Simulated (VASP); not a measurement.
# Si32Ag (a cell with a defect) in VASP: single point with PBE

Aim: the single point of Si32Ag (a cell with a defect) with PBE.

Program: VASP 6.6.1. These are calculated values, not measurements. Logs are shortened: lines on timing, memory, paths and dates and some standing lists are left out, and cuts for length are marked.

## 1. The cell of the first run

The cell holds a defect, 33 atoms: a = 9.474 Å, b = 9.474 Å, c = 9.474 Å, α = 109.47°, β = 109.47°, γ = 109.47°.

## 2. Single point, PBE

Contents of INCAR:

```
ALGO = Normal
EDIFF = 1E-6
ENCUT = 400
GGA = PE
GGA_COMPAT = False
ISIF = 2
ISMEAR = -1
LASPH = True
LCHARG = False
LREAL = Auto
LWAVE = False
NBANDS = 92
NELECT = 140.0
NELM = 120
PREC = Accurate
SIGMA = 0.01
```

Contents of KPOINTS:

```
Automatic mesh
0
Gamma
  1 1 1
  0.25 0.25 0.25
```

Contents of POSCAR:

```
Si32Ag
1.0
   -5.4697269702      5.4697269702      5.4697269702
    5.4697269702     -5.4697269702      5.4697269702
    5.4697269702      5.4697269702     -5.4697269702
Si Ag
32 1
Direct
    0.0032107453      0.0002116687      0.2487344899
   -0.0003495404      0.2470011044     -0.0016117344
   -0.0003600017      0.4984444775      0.7469558543
    0.0032056349      0.7487721799      0.5001760277
    0.2499840688      0.0001769779      0.0020066553
    0.2546089492      0.2516168423      0.7516178905
    0.2500621793      0.5019114581      0.5001994612
    0.2377931751      0.7365437759      0.2365844042
    0.5013882230      0.0001534978      0.7640118656
    0.5014474914      0.2636065066      0.5002040331
    0.5014109261      0.5019525872      0.2487693087
    0.5014496453      0.7487324217      0.0019773160
    0.7650983687      0.0001660973      0.5002046951
    0.7529041476      0.2516841935      0.2534683065
    0.7482553220      0.4983730321     -0.0016002768
    0.7527923419      0.7533324134      0.7515694211
    0.0148034660      0.0001986553      0.5001641279
    0.0014080440      0.2502111562      0.2501613335
   -0.0119220675      0.4868159133     -0.0132255496
    0.0014387328      0.7502482062      0.7501870791
    0.2503623818      0.0001512962      0.2491660076
    0.2514172254      0.2501521096      0.0001691397
    0.2514147863      0.5002182218      0.7501950041
    0.2503701889      0.7490645817      0.5002565037
    0.5014639019      0.0002075547      0.0137166630
    0.5014025630      0.2512090617      0.7513148875
    0.5014536519      0.5133568979      0.5001706260
    0.5014121639      0.7490900531      0.2491142933
    0.7524944202      0.0001761983      0.7513145865
    0.7525806932      0.2512516447      0.5002304206
    0.7514246825      0.5002033413      0.2501697150
    0.7514514291      0.7501746329      0.0002016801
    0.5014985871     -0.0000092311      0.5003951952
```

Potentials or basis: VASP PAW PBE potentials, release 64 (Si, Ag).

Run with:

```bash
> cat potpaw_PBE.64/Si/POTCAR potpaw_PBE.64/Ag/POTCAR > POTCAR
> mpirun -np 1 vasp_std > vasp.out
```

OUTCAR:

```text
EDIFF = 1E-6
   ENCUT = 400
   GGA = PE
   ISIF = 2
   ISMEAR = -1
   LASPH = True
   LREAL = Auto
   NELECT = 140.0
   NELM = 120
   PREC = Accurate

 ion  position               nearest neighbor table
   1  0.003  0.000  0.249-  21 2.34  17 2.35  32 2.37  18 2.37
   2  1.000  0.247  0.998-  29 2.34  19 2.35  18 2.37  22 2.37
   3  1.000  0.498  0.747-  30 2.34  19 2.35  23 2.37  20 2.37
   4  0.003  0.749  0.500-  24 2.34  17 2.35  20 2.37  31 2.37
   5  0.250  0.000  0.002-  21 2.34  25 2.35  20 2.37  22 2.37
   6  0.255  0.252  0.752-  26 2.34  17 2.35  22 2.37  23 2.37
   7  0.250  0.502  0.500-  24 2.34  27 2.35  23 2.37  18 2.37
   8  0.238  0.737  0.237-  19 2.37  21 2.42  28 2.42  24 2.42  33 2.50
   9  0.501  0.000  0.764-  25 2.37  26 2.42  24 2.42  29 2.42  33 2.50
  10  0.501  0.264  0.500-  27 2.37  21 2.42  30 2.42  26 2.42  33 2.50
  11  0.501  0.502  0.249-  28 2.34  27 2.35  31 2.37  22 2.37
  12  0.501  0.749  0.002-  28 2.34  25 2.35  23 2.37  32 2.37
  13  0.765  0.000  0.500-  17 2.37  30 2.42  28 2.42  29 2.42  33 2.50
  14  0.753  0.252  0.253-  30 2.34  25 2.35  18 2.37  31 2.37
  15  0.748  0.498  0.998-  26 2.34  19 2.35  31 2.37  32 2.37
  16  0.753  0.753  0.752-  29 2.34  27 2.35  32 2.37  20 2.37
  17  0.015  0.000  0.500-   6 2.35   4 2.35   1 2.35  13 2.37
  18  0.001  0.250  0.250-  14 2.37   2 2.37   1 2.37   7 2.37
  19  0.988  0.487  0.987-   2 2.35   3 2.35  15 2.35   8 2.37
  20  0.001  0.750  0.750-   5 2.37   4 2.37   3 2.37  16 2.37
  21  0.250  0.000  0.249-   1 2.34   5 2.34  10 2.42   8 2.42  33 2.75
  22  0.251  0.250  0.000-   6 2.37   5 2.37   2 2.37  11 2.37
  23  0.251  0.500  0.750-   3 2.37   7 2.37  12 2.37   6 2.37
  24  0.250  0.749  0.500-   7 2.34   4 2.34   9 2.42   8 2.42  33 2.75
  25  0.501  0.000  0.014-  14 2.35  12 2.35   5 2.35   9 2.37
  26  0.501  0.251  0.751-   6 2.34  15 2.34  10 2.42   9 2.42  33 2.75
  27  0.501  0.513  0.500-  16 2.35  11 2.35   7 2.35  10 2.37
  28  0.501  0.749  0.249-  11 2.34  12 2.34   8 2.42  13 2.42  33 2.75
  29  0.752  0.000  0.751-   2 2.34  16 2.34  13 2.42   9 2.42  33 2.74
  30  0.753  0.251  0.500-   3 2.34  14 2.34  10 2.42  13 2.42  33 2.75
  31  0.751  0.500  0.250-  15 2.37  14 2.37   4 2.37  11 2.37
  32  0.751  0.750  0.000-   1 2.37  12 2.37  16 2.37  15 2.37
  33  0.501  1.000  0.500-   9 2.50  13 2.50   8 2.50  10 2.50  29 2.74  24 2.75  28 2.75  26 2.75
                            30 2.75  21 2.75

  LATTYP: Found a body centered cubic cell.
 ALAT       =    10.9394539404

  Lattice vectors:

 A1 = (  -5.4697269702,   5.4697269702,   5.4697269702)
 A2 = (   5.4697269702,  -5.4697269702,   5.4697269702)
 A3 = (   5.4697269702,   5.4697269702,  -5.4697269702)

Analysis of symmetry for initial positions (statically):
=====================================================================
 Subroutine PRICEL returns:
[... 172 lines left out ...]
   NELECT =     140.0000    total number of electrons
   NUPDOWN=      -1.0000    fix difference up-down
   EMIN   =  10.00;   EMAX   =-10.00  energy-range for DOS
   EFERMI =   0.00;   METHOD = LEGACY
   ISMEAR =    -1;   SIGMA  =   0.01  broadening in eV -4-tet -1-fermi 0-gaus
   EFERMI_NEDOS =   21; number of points for ismear=-14 and -15
   IALGO  =     38    algorithm
   IMIX   =      4    mixing-type and parameters
     AMIX     =   0.40;   BMIX     =  1.00
     AMIX_MAG =   1.60;   BMIX_MAG =  1.00
  volume/ion in A,a.u.               =      19.84       133.86
  Fermi-wavevector in a.u.,A,eV,Ry     =   0.979036  1.850109 13.041333  0.958511
  Thomas-Fermi vector in A             =   2.109858
   LORBIT       =      0    0 simple, 1 ext, 2 COOP (PROOUT), +10 PAW based schemes
   GGA     = PE    functional components
   LHFCALC =     F    Hartree Fock is set to
   AEXX    =    0.0000 exact exchange contribution
   IVDW    =     0    specifies the selected vdW correction
   LEPSILON=     F    determine dielectric tensor
   LRPA    =     F    only Hartree local field effects (RPA)
 non-spin polarized calculation
  energy-cutoff  :      400.00
  volume of cell :      654.57
 maximum number of plane-waves:     11872
 NGX is ok and might be reduce to    64
   NGX = 31   NGY = 31   NGZ = 31

 number of electron     139.9999987 magnetization

 Free energy of the ion-electron system (eV)
  ---------------------------------------------------
  ext. energy  EPLUGINS =         0.00000000
  ---------------------------------------------------
  free energy    TOTEN  =      -163.98469217 eV

  energy without entropy =     -163.98469217  energy(sigma->0) =     -163.98469217

 E-fermi :   7.0851     XC(G=0):  -9.5166

 val. band max:        6.8698457613   @ k =   0.2500   0.2500   0.2500
 cond. band min:       7.3121707493   @ k =   0.2500   0.2500   0.2500
 fundamental gap:      0.4423249880
 Fermi energy:         7.0851369635

 k-point     1 :       0.2500    0.2500    0.2500
  band No.  band energies     occupation
      1      -5.3470      2.00000
      2      -5.1577      2.00000
      3      -5.1575      2.00000
      4      -5.1572      2.00000
      5      -3.4275      2.00000
      6      -3.3826      2.00000
[... 74 lines left out ...]
     81       7.4791      0.00000
     82       7.7288      0.00000
 [bands above 82 left out]

------------------------ aborting loop because EDIFF is reached ----------------------------------------

  FORCE on cell =-STRESS in cart. coord.  units (eV):
  Direction    XX          YY          ZZ          XY          YZ          ZX
  --------------------------------------------------------------------------------------
  -------------------------------------------------------------------------------------
  Total       19.2831233     19.2844904     19.2806777      0.0232344      0.0065598     -0.0178945
  in kB       47.1988072     47.2021535     47.1928212      0.0568703      0.0160563     -0.0437999
  external PRESSURE =      47.1979273 kB  Pullay stress =       0.0000000 kB

 VOLUME and BASIS-vectors are now :
 -----------------------------------------------------------------------------
  energy-cutoff  :      400.00
  volume of cell :      654.57
      direct lattice vectors                 reciprocal lattice vectors
    -5.469726970  5.469726970  5.469726970     0.000000000  0.091412241  0.091412241
     5.469726970 -5.469726970  5.469726970     0.091412241  0.000000000  0.091412241
     5.469726970  5.469726970 -5.469726970     0.091412241  0.091412241  0.000000000

 POSITION                                       TOTAL-FORCE (eV/Angst)
 -----------------------------------------------------------------------------------
      1.34411      1.37691     -1.34179         0.001739      0.001501     -0.002067
      1.34412      9.57770      1.35793         0.000296     -0.000377     -0.000431
      1.34424      6.82705      4.10847         0.001825      0.001576     -0.000516
      6.81387     -1.34222      1.37729         0.000981     -0.001112      0.001619
     -1.35540      1.37735      1.35734         0.000145      0.003395      0.000573
      4.09478      4.12751     -1.34223        -0.001232     -0.001614     -0.000152
[... 25 lines left out ...]
     -0.00588      0.00809      8.21238        -0.002861      0.000680      0.001275
      5.46364      0.01041      5.47571         0.000872     -0.002758      0.000959
 -----------------------------------------------------------------------------------
    total drift:                                0.000573      0.002347      0.002768

  FREE ENERGIE OF THE ION-ELECTRON SYSTEM (eV)
  ---------------------------------------------------
  free  energy   TOTEN  =      -163.9846921701 eV

  energy  without entropy=     -163.9846921697  energy(sigma->0) =     -163.98469217
```

OSZICAR:

```text
N       E                     dE             d eps       ncg     rms          rms(c)
DAV:   1     0.347017208653E+03    0.34702E+03   -0.46779E+04   184   0.103E+03
DAV:   2    -0.135289395046E+03   -0.48231E+03   -0.45614E+03   220   0.178E+02
DAV:   3    -0.167628078641E+03   -0.32339E+02   -0.31308E+02   224   0.407E+01
DAV:   4    -0.168423978140E+03   -0.79590E+00   -0.78525E+00   216   0.756E+00
DAV:   5    -0.168442147598E+03   -0.18169E-01   -0.18135E-01   224   0.114E+00    0.222E+01
DAV:   6    -0.164974508898E+03    0.34676E+01   -0.12208E+01   216   0.196E+01    0.170E+01
DAV:   7    -0.164175468456E+03    0.79904E+00   -0.43430E+00   208   0.938E+00    0.796E+00
DAV:   8    -0.164024063318E+03    0.15141E+00   -0.11978E+00   224   0.313E+00    0.276E+00
DAV:   9    -0.163970815717E+03    0.53248E-01   -0.35892E-01   216   0.369E+00    0.468E-01
DAV:  10    -0.163984660240E+03   -0.13845E-01   -0.90682E-02   216   0.709E-01    0.373E-01
DAV:  11    -0.163984040270E+03    0.61997E-03   -0.12086E-02   208   0.639E-01    0.164E-01
DAV:  12    -0.163984608048E+03   -0.56778E-03   -0.32585E-03   216   0.139E-01    0.761E-02
DAV:  13    -0.163984700833E+03   -0.92785E-04   -0.24093E-04   208   0.556E-02    0.315E-02
DAV:  14    -0.163984691319E+03    0.95142E-05   -0.29028E-05   216   0.264E-02    0.173E-02
DAV:  15    -0.163984693166E+03   -0.18477E-05   -0.17567E-05   216   0.141E-02    0.428E-03
DAV:  16    -0.163984692170E+03    0.99613E-06   -0.92939E-07   128   0.358E-03
   1 F= -.16398469E+03 E0= -.16398469E+03  d E =-.393209E-09
```

Run time: 2.2 min. Hardware: 1 thread of Intel Xeon (Emerald Rapids), shared host; peak memory 0.53 GiB.

What came out:

* Free energy: -163.9847 eV
* Largest force: 0.007 eV/Å

Forces on the atoms (eV/Å):
```
Si   0.002  0.002 -0.002
Si   0.000  0.000  0.000
Si   0.002  0.002 -0.001
Si   0.001 -0.001  0.002
Si   0.000  0.003  0.001
Si  -0.001 -0.002  0.000
Si  -0.001 -0.001  0.002
Si   0.002  0.001  0.000
Si  -0.003 -0.004  0.006
Si   0.000  0.001  0.000
Si   0.001  0.001 -0.001
Si   0.004  0.000  0.000
Si   0.004 -0.004 -0.003
Si  -0.001 -0.002 -0.003
Si  -0.001 -0.002  0.000
Si   0.000  0.000  0.000
Si   0.001  0.000 -0.001
Si  -0.002  0.004  0.003
Si   0.002  0.000 -0.001
Si  -0.002  0.002 -0.001
Si  -0.003  0.000  0.002
Si   0.001  0.002  0.002
Si  -0.003  0.004  0.001
Si  -0.002  0.000  0.002
Si   0.002  0.001 -0.003
Si  -0.002  0.002  0.001
Si   0.003 -0.003  0.001
Si   0.003  0.001  0.001
Si   0.000 -0.003 -0.001
Si  -0.001 -0.002 -0.006
Si   0.000  0.002  0.001
Si  -0.003  0.001  0.001
Ag   0.001 -0.003  0.001
```

Levels at points of the mesh, in eV from the Fermi level:
```tsv
k point	band 67	band 68	band 69	band 70	band 71	band 72	band 73	band 74
(0.25, 0.25, 0.25)	-1.80	-1.72	-1.72	-0.22	0.23	0.23	0.23	0.33
```

Caveat: the k points lie up to 0.81 Å⁻¹ apart, too coarse for converged energies, forces and pressures; the cell carries a net charge on a neutralising background, which shifts energy and pressure; the cell is charged against a uniform background, so pressure and absolute levels hang on convention.
